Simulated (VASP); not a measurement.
# TiPd (P4/mmm) in VASP: further runs

TiPd is run at these levels: r2SCAN; tasks: single point.

Program: VASP 6.6.1. These are calculated values, not measurements. Logs are shortened: lines on timing, memory, paths and dates and some standing lists are left out, and cuts for length are marked.

### 1 The cell of the first run

The structure is tetragonal, space group P4/mmm (No. 123). The conventional cell has a = 3.180 Å, b = 3.180 Å, c = 3.085 Å, α = 90.00°, β = 90.00°, γ = 90.00°. Within 3.6 Å of Ti (site symmetry 4/mmm) lie 8 Pd at 2.73 Å and 6 Ti at 3.08 to 3.18 Å. Within 3.6 Å of Pd (site symmetry 4/mmm) lie 8 Ti at 2.73 Å and 6 Pd at 3.08 to 3.18 Å.

### 2 Single point, r2SCAN (strain +0.000 along x and y, -0.030 along z)

File POSCAR:

```
TiPd
1.0
    3.1800000000      0.0000000000      0.0000000000
    0.0000000000      3.1800000000      0.0000000000
    0.0000000000      0.0000000000      3.0846000000
Ti Pd
1 1
Direct
    0.5000000000      0.5000000000      0.5000000000
    0.0000000000      0.0000000000      0.0000000000
```

File INCAR.step1:

```
PREC = Accurate
ENCUT = 520
ISMEAR = 0
SIGMA = 0.15
LREAL = F
LASPH = T
NELM = 60
NBANDS = 18
GGA = PE
ALGO = Normal
EDIFF = 1E-4
LWAVE = T
LCHARG = F
```

File INCAR.step2:

```
PREC = Accurate
ENCUT = 520
EDIFF = 1E-6
ISMEAR = 0
SIGMA = 0.15
LREAL = F
LASPH = T
NELM = 60
ALGO = Normal
ISIF = 2
LWAVE = F
LCHARG = F
METAGGA = R2SCAN
LMIXTAU = T
NBANDS = 18
ISTART = 1
```

File KPOINTS:

```
regular mesh
0
Gamma
  16 16 16
```

Potentials or basis: VASP PAW PBE potentials, release 64 (Ti_sv, Pd).

Run with:

```console
> cat potpaw_PBE.64/Ti_sv/POTCAR potpaw_PBE.64/Pd/POTCAR > POTCAR
> cp INCAR.step1 INCAR
> mpirun -np 1 vasp_std > vasp.out
> cp INCAR.step2 INCAR
> mpirun -np 1 vasp_std > vasp.out
```

OUTCAR:

```text
PREC = Accurate
   ENCUT = 520
   EDIFF = 1E-6
   ISMEAR = 0
   LREAL = F
   LASPH = T
   NELM = 60
   ISIF = 2
   METAGGA = R2SCAN
   ISTART = 1

 ion  position               nearest neighbor table
   1  0.500  0.500  0.500-   2 2.73   2 2.73   2 2.73   2 2.73   2 2.73   2 2.73   2 2.73   2 2.73

   2  0.000  0.000  0.000-   1 2.73   1 2.73   1 2.73   1 2.73   1 2.73   1 2.73   1 2.73   1 2.73

  LATTYP: Found a simple tetragonal cell.
 ALAT       =     3.1800000000
 C/A-ratio  =     0.9700000000

  Lattice vectors:

 A1 = (   3.1800000000,   0.0000000000,   0.0000000000)
 A2 = (   0.0000000000,   3.1800000000,   0.0000000000)
 A3 = (   0.0000000000,   0.0000000000,   3.0846000000)

Analysis of symmetry for initial positions (statically):
=====================================================================
 Subroutine PRICEL returns:
 Original cell was already a primitive cell.

 Routine SETGRP: Setting up the symmetry group for a
 simple tetragonal supercell.

 Subroutine GETGRP returns: Found 16 space group operations
 (whereof 16 operations were pure point group operations)
 out of a pool of 16 trial point group operations.

The static configuration has the point symmetry D_4h.

Analysis of symmetry for dynamics (positions and initial velocities):
=====================================================================
 Subroutine PRICEL returns:
 Original cell was already a primitive cell.

 Routine SETGRP: Setting up the symmetry group for a
 simple tetragonal supercell.

 Subroutine GETGRP returns: Found 16 space group operations
 (whereof 16 operations were pure point group operations)
 out of a pool of 16 trial point group operations.

The dynamic configuration has the point symmetry D_4h.

 Subroutine INISYM returns: Found 16 space group operations
 (whereof 16 operations are pure point group operations),
 and found     1 'primitive' translations

----------------------------------------------------------------------------------------

                                     Primitive cell

[... 76 lines left out ...]
   dimension x,y,z NGXF=    48 NGYF=   48 NGZF=   48
   ions per type =               1   1
   NGX,Y,Z   is equivalent  to a cutoff of  12.55, 12.55, 12.93 a.u.
   NGXF,Y,Z  is equivalent  to a cutoff of  25.09, 25.09, 25.87 a.u.
 SYSTEM =  unknown system
   PREC   = accura    normal or accurate (medium, high low for compatibility)
   ISTART =      1    job   : 0-new  1-cont  2-samecut
   ICHARG =      0    charge: 1-file 2-atom 10-const
   ISPIN  =      1    spin polarized calculation?
   LNONCOLLINEAR =      F non collinear calculations
   LSORBIT =      F    spin-orbit coupling
   LASPH  =      T    aspherical Exc in radial PAW
   ENCUT  =  520.0 eV  38.22 Ry    6.18 a.u.   5.91  5.91  5.74*2*pi/ulx,y,z
   NELM   =     60;   NELMIN=  2; NELMDL=  0     # of ELM steps
   EDIFF  = 0.1E-05   stopping-criterion for ELM
   LREAL  =      F    real-space projection
   EDIFFG = 0.1E-04   stopping-criterion for IOM
   NSW    =      0    number of steps for IOM
   IBRION =     -1    ionic relax: 0-MD 1-quasi-New 2-CG
   NFREE  =      0    steps in history (QN), initial steepest desc. (CG)
   ISIF   =      2    stress and relaxation
   ISYM   =      2    0-nonsym 1-usesym 2-fastsym
   POTIM  = 0.5000    time-step for ionic-motion
   TEBEG  =    0.0;   TEEND  =   0.0 temperature during run
   PSTRESS=    0.0 pullay stress
   NELECT =      22.0000    total number of electrons
   NUPDOWN=      -1.0000    fix difference up-down
   EMIN   =  10.00;   EMAX   =-10.00  energy-range for DOS
   EFERMI =   0.00;   METHOD = LEGACY
   ISMEAR =     0;   SIGMA  =   0.15  broadening in eV -4-tet -1-fermi 0-gaus
   EFERMI_NEDOS =   21; number of points for ismear=-14 and -15
   IALGO  =     38    algorithm
   IMIX   =      4    mixing-type and parameters
     AMIX     =   0.40;   BMIX     =  1.00
     AMIX_MAG =   1.60;   BMIX_MAG =  1.00
  volume/ion in A,a.u.               =      15.60       105.25
  Fermi-wavevector in a.u.,A,eV,Ry     =   1.457241  2.753786 28.892667  2.123551
  Thomas-Fermi vector in A             =   2.574065
   LORBIT       =      0    0 simple, 1 ext, 2 COOP (PROOUT), +10 PAW based schemes
   METAGGA = R2SCAN    functional components
   LHFCALC =     F    Hartree Fock is set to
   AEXX    =    0.0000 exact exchange contribution
   IVDW    =     0    specifies the selected vdW correction
   LEPSILON=     F    determine dielectric tensor
   LRPA    =     F    only Hartree local field effects (RPA)
 non-spin polarized calculation
 Gauss-broadening in eV      SIGMA  =   0.15
  energy-cutoff  :      520.00
  volume of cell :       31.19
 maximum number of plane-waves:       872
 NGX is ok and might be reduce to    24
   NGX = 11   NGY = 11   NGZ = 11

 number of electron      21.9999997 magnetization

 Free energy of the ion-electron system (eV)
  ---------------------------------------------------
  ext. energy  EPLUGINS =         0.00000000
  ---------------------------------------------------
  free energy    TOTEN  =       -36.85928582 eV

  energy without entropy =      -36.82790534  energy(sigma->0) =      -36.84359558

 E-fermi :  10.0892     XC(G=0): -13.4944

 val. band max:       10.0871550391   @ k =   0.2500   0.2500   0.5000
 cond. band min:      10.0897018952   @ k =   0.3125   0.0000   0.3750
 fundamental gap:      0.0025468561
 Fermi energy:        10.0892379628

 k-point     1 :       0.0000    0.0000    0.0000
  band No.  band energies     occupation
      1     -49.8824      2.00000
      2     -25.0019      2.00000
      3     -25.0019      2.00000
      4     -24.9495      2.00000
      5       2.2071      2.00000
      6       4.4691      2.00000
[... 481 lines left out ...]
      5       4.8060      2.00000
      6       5.5381      2.00000
[... 10 lines left out ...]
     17      22.5031      0.00000
     18      23.4707      0.00000

 [... further k-points ...]
[... 5 lines left out ...]
  --------------------------------------------------------------------------------------
  -------------------------------------------------------------------------------------
  Total        0.4354525      0.4354525      0.1864543      0.0000000      0.0000000     -0.0000000
  in kB       22.3665114     22.3665114      9.5770108      0.0000000      0.0000000     -0.0000000
  external PRESSURE =      18.1033446 kB  Pullay stress =       0.0000000 kB

 VOLUME and BASIS-vectors are now :
 -----------------------------------------------------------------------------
  energy-cutoff  :      520.00
  volume of cell :       31.19
      direct lattice vectors                 reciprocal lattice vectors
     3.180000000  0.000000000  0.000000000     0.314465409  0.000000000  0.000000000
     0.000000000  3.180000000  0.000000000     0.000000000  0.314465409  0.000000000
     0.000000000  0.000000000  3.084600000     0.000000000  0.000000000  0.324191143

 POSITION                                       TOTAL-FORCE (eV/Angst)
 -----------------------------------------------------------------------------------
      1.59000      1.59000      1.54230         0.000000      0.000000      0.000000
      0.00000      0.00000      0.00000         0.000000      0.000000      0.000000
 -----------------------------------------------------------------------------------
    total drift:                                0.000000      0.000000     -0.000000

  FREE ENERGIE OF THE ION-ELECTRON SYSTEM (eV)
  ---------------------------------------------------
  free  energy   TOTEN  =       -36.8592858231 eV

  energy  without entropy=      -36.8279053449  energy(sigma->0) =      -36.84359558
```

OSZICAR.step1:

```text
N       E                     dE             d eps       ncg     rms          rms(c)
DAV:   1     0.193468499007E+03    0.19347E+03   -0.11250E+04 14588   0.139E+03
DAV:   2    -0.197405529897E+01   -0.19544E+03   -0.18960E+03 15252   0.365E+02
DAV:   3    -0.154445711348E+02   -0.13471E+02   -0.13326E+02 22308   0.884E+01
DAV:   4    -0.160598358258E+02   -0.61526E+00   -0.61147E+00 17646   0.149E+01
DAV:   5    -0.160769370915E+02   -0.17101E-01   -0.17097E-01 17506   0.242E+00    0.110E+01
DAV:   6    -0.146133891735E+02    0.14635E+01   -0.11830E+01 15532   0.316E+01    0.780E+00
DAV:   7    -0.141720957507E+02    0.44129E+00   -0.69653E+00 15454   0.213E+01    0.343E+00
DAV:   8    -0.139865286461E+02    0.18557E+00   -0.67134E-01 16206   0.761E+00    0.106E+00
DAV:   9    -0.139912120697E+02   -0.46834E-02   -0.55898E-02 15972   0.218E+00    0.570E-01
DAV:  10    -0.139886238660E+02    0.25882E-02   -0.14603E-02 16934   0.105E+00    0.154E-01
DAV:  11    -0.139885705981E+02    0.53268E-04   -0.10690E-03 16372   0.266E-01    0.566E-02
DAV:  12    -0.139885121232E+02    0.58475E-04   -0.21267E-04 11446   0.155E-01
   1 F= -.13988512E+02 E0= -.13971175E+02  d E =-.346735E-01
```

It took 12 min on 1 thread of Intel Xeon 8259CL, shared host; peak memory 0.35 GiB.

Results:

```
Free energy            : -36.8593 eV
Pressure               : 1.8 GPa
Band gap on the k mesh : zero (bands 11 and 12 overlap by 2.25 eV)
```

Levels at points of the mesh, in eV from the Fermi level:
```tsv
k point	band 8	band 9	band 10	band 11	band 12	band 13	band 14	band 15
(0.00, 0.00, 0.00)	-3.39	-3.23	-3.23	0.41	0.63	2.25	2.28	2.28
(0.50, 0.00, 0.00)	-3.67	-3.53	-2.85	-0.92	-0.77	0.31	0.57	1.68
(0.50, 0.50, 0.00)	-4.16	-2.20	-0.95	0.20	0.20	0.79	2.32	2.32
(0.00, 0.00, 0.50)	-3.72	-3.64	-2.93	-0.82	-0.35	0.29	0.29	1.56
(0.50, 0.00, 0.50)	-4.35	-2.10	-0.68	0.41	0.45	1.08	2.27	2.31
(0.50, 0.50, 0.50)	-2.14	-2.01	-1.90	-1.90	-1.80	2.49	2.62	7.38
```

Caveat: the cell differs from its parent crystal (strain +0.000 along x and y, -0.030 along z); the PAW data sets were made with another functional, which shifts forces and pressure a little.

### 3 Single point, r2SCAN (strain -0.015 along x and y, +0.000 along z)

File POSCAR:

```
TiPd
1.0
    3.1323000000      0.0000000000      0.0000000000
    0.0000000000      3.1323000000      0.0000000000
    0.0000000000      0.0000000000      3.1800000000
Ti Pd
1 1
Direct
    0.5000000000      0.5000000000      0.5000000000
    0.0000000000      0.0000000000      0.0000000000
```

File INCAR.step1:

```
PREC = Accurate
ENCUT = 520
ISMEAR = 0
SIGMA = 0.15
LREAL = False
LASPH = True
NELM = 80
NBANDS = 18
GGA = PE
ALGO = Normal
EDIFF = 1E-4
LWAVE = True
LCHARG = False
```

File INCAR.step2:

```
PREC = Accurate
ENCUT = 520
EDIFF = 1E-7
ISMEAR = 0
SIGMA = 0.15
LREAL = False
LASPH = True
NELM = 80
ALGO = Normal
ISIF = 2
LWAVE = False
LCHARG = False
METAGGA = R2SCAN
LMIXTAU = True
NBANDS = 18
ISTART = 1
```

File KPOINTS:

```
Automatic mesh
0
Gamma
  16 16 16
```

Potentials or basis: VASP PAW PBE potentials, release 64 (Ti_sv, Pd).

Run with:

```console
> cat potpaw_PBE.64/Ti_sv/POTCAR potpaw_PBE.64/Pd/POTCAR > POTCAR
> cp INCAR.step1 INCAR
> mpirun -np 1 vasp_std > vasp.out
> cp INCAR.step2 INCAR
> mpirun -np 1 vasp_std > vasp.out
```

Run time: 12 min. Hardware: 1 thread of Intel Xeon 8259CL, shared host; peak memory 0.35 GiB.

Results (log left out):

```yaml
Free_energy: -36.8573 eV
Pressure: 1.8 GPa
Band_gap_on_the_k_mesh: zero (bands 11 and 12 overlap by 2.33 eV)
```

Stress tensor (GPa, compression positive):
```
1.66 0.00 0.00
0.00 1.66 0.00
0.00 0.00 2.13
```

Levels at points of the mesh, in eV from the Fermi level:
```
           k point  band 7  band 8  band 9  band 10  band 11  band 12  band 13  band 14  band 15  band 16
(0.00, 0.00, 0.00)   -5.60   -3.31   -3.31    -3.23     0.47     0.58     2.26     2.26     2.27     8.14
(0.50, 0.00, 0.00)   -3.73   -3.69   -3.62    -2.89    -0.87    -0.56     0.30     0.42     1.61     3.21
(0.50, 0.50, 0.00)   -4.38   -4.38   -2.08    -0.70     0.43     0.43     1.08     2.29     2.29     2.53
(0.00, 0.00, 0.50)   -3.81   -3.60   -3.60    -2.85    -0.92    -0.77     0.43     0.43     1.67     3.04
(0.50, 0.00, 0.50)   -4.28   -4.26   -2.15    -0.82     0.31     0.32     0.94     2.29     2.31     2.47
(0.50, 0.50, 0.50)   -4.77   -2.10   -2.04    -1.90    -1.85    -1.85     2.52     2.58     7.37     8.67
```

Caveat: the cell differs from its parent crystal (strain -0.015 along x and y, +0.000 along z); the PAW data sets were made with another functional, which shifts forces and pressure a little.

### 4 Single point, r2SCAN (strain +0.000 along x and y, -0.015 along z)

File POSCAR:

```
TiPd
1.0
    3.1800000000      0.0000000000      0.0000000000
    0.0000000000      3.1800000000      0.0000000000
    0.0000000000      0.0000000000      3.1323000000
Ti Pd
1 1
Direct
    0.5000000000      0.5000000000      0.5000000000
    0.0000000000      0.0000000000      0.0000000000
```

File INCAR.step1:

```
ALGO = Normal
EDIFF = 1E-4
ENCUT = 520
GGA = PE
ISMEAR = 0
LASPH = T
LCHARG = F
LREAL = F
LWAVE = T
NBANDS = 18
NELM = 100
PREC = Accurate
SIGMA = 0.15
```

File INCAR.step2:

```
ALGO = Normal
EDIFF = 1E-6
ENCUT = 520
ISIF = 2
ISMEAR = 0
ISTART = 1
LASPH = T
LCHARG = T
LELF = T
LMIXTAU = T
LREAL = F
LVHAR = T
LWAVE = F
METAGGA = R2SCAN
NBANDS = 18
NELM = 100
PREC = Accurate
SIGMA = 0.15
```

File KPOINTS:

```
k-points
0
Gamma
  16 16 16
```

Run with:

```console
> cat potpaw_PBE.64/Ti_sv/POTCAR potpaw_PBE.64/Pd/POTCAR > POTCAR
> cp INCAR.step1 INCAR
> mpirun -np 1 vasp_std > vasp.out
> cp INCAR.step2 INCAR
> mpirun -np 1 vasp_std > vasp.out
```

Run time: 10 min. Hardware: 1 thread of Intel Xeon 8259CL, shared host; peak memory 0.35 GiB.

It converged, with:

```yaml
Free_energy: -36.8592 eV
Pressure: -0.7 GPa
Band_gap_on_the_k_mesh: zero (bands 11 and 12 overlap by 2.28 eV)
```

Stress tensor (GPa, compression positive):
```
-0.53  0.00  0.00
 0.00 -0.53  0.00
 0.00  0.00 -1.09
```

Levels at points of the mesh, in eV from the Fermi level:
| k point | band 7 | band 8 | band 9 | band 10 | band 11 | band 12 | band 13 | band 14 | band 15 | band 16 |
| --- | --- | --- | --- | --- | --- | --- | --- | --- | --- | --- |
| (0.00, 0.00, 0.00) | -5.49 | -3.28 | -3.20 | -3.20 | 0.46 | 0.57 | 2.21 | 2.22 | 2.22 | 8.21 |
| (0.50, 0.00, 0.00) | -3.74 | -3.59 | -3.52 | -2.82 | -0.87 | -0.71 | 0.34 | 0.47 | 1.62 | 3.03 |
| (0.50, 0.50, 0.00) | -4.15 | -4.15 | -2.13 | -0.86 | 0.27 | 0.27 | 0.88 | 2.25 | 2.25 | 2.40 |
| (0.00, 0.00, 0.50) | -3.66 | -3.62 | -3.62 | -2.86 | -0.82 | -0.50 | 0.33 | 0.33 | 1.56 | 3.21 |
| (0.50, 0.00, 0.50) | -4.27 | -4.25 | -2.08 | -0.73 | 0.38 | 0.39 | 1.01 | 2.23 | 2.25 | 2.46 |
| (0.50, 0.50, 0.50) | -4.68 | -2.08 | -2.01 | -1.84 | -1.84 | -1.79 | 2.47 | 2.53 | 7.25 | 8.52 |

Caveat: the cell differs from its parent crystal (strain +0.000 along x and y, -0.015 along z); the PAW data sets were made with another functional, which shifts forces and pressure a little.

### 5 Overview

| cell | gap on the mesh (eV) | pressure (GPa) |
| --- | --- | --- |
| a = 3.180, b = 3.180, c = 3.085 Å, 2 atoms | none | 1.8 |
| a = 3.132, b = 3.132, c = 3.180 Å, 2 atoms | none | 1.8 |
| a = 3.180, b = 3.180, c = 3.132 Å, 2 atoms | none | -0.7 |

Alike in all rows: task single point; level r2SCAN; potentials or basis VASP PAW PBE potentials, release 64 (Ti_sv, Pd); no spin polarisation; k mesh 16 × 16 × 16; cutoff (eV) 520; smearing gaussian 0.15 eV.

Caveats: the PAW data sets were made with another functional, which shifts forces and pressure a little.

Absolute energies hang on the potentials; compare differences alone.
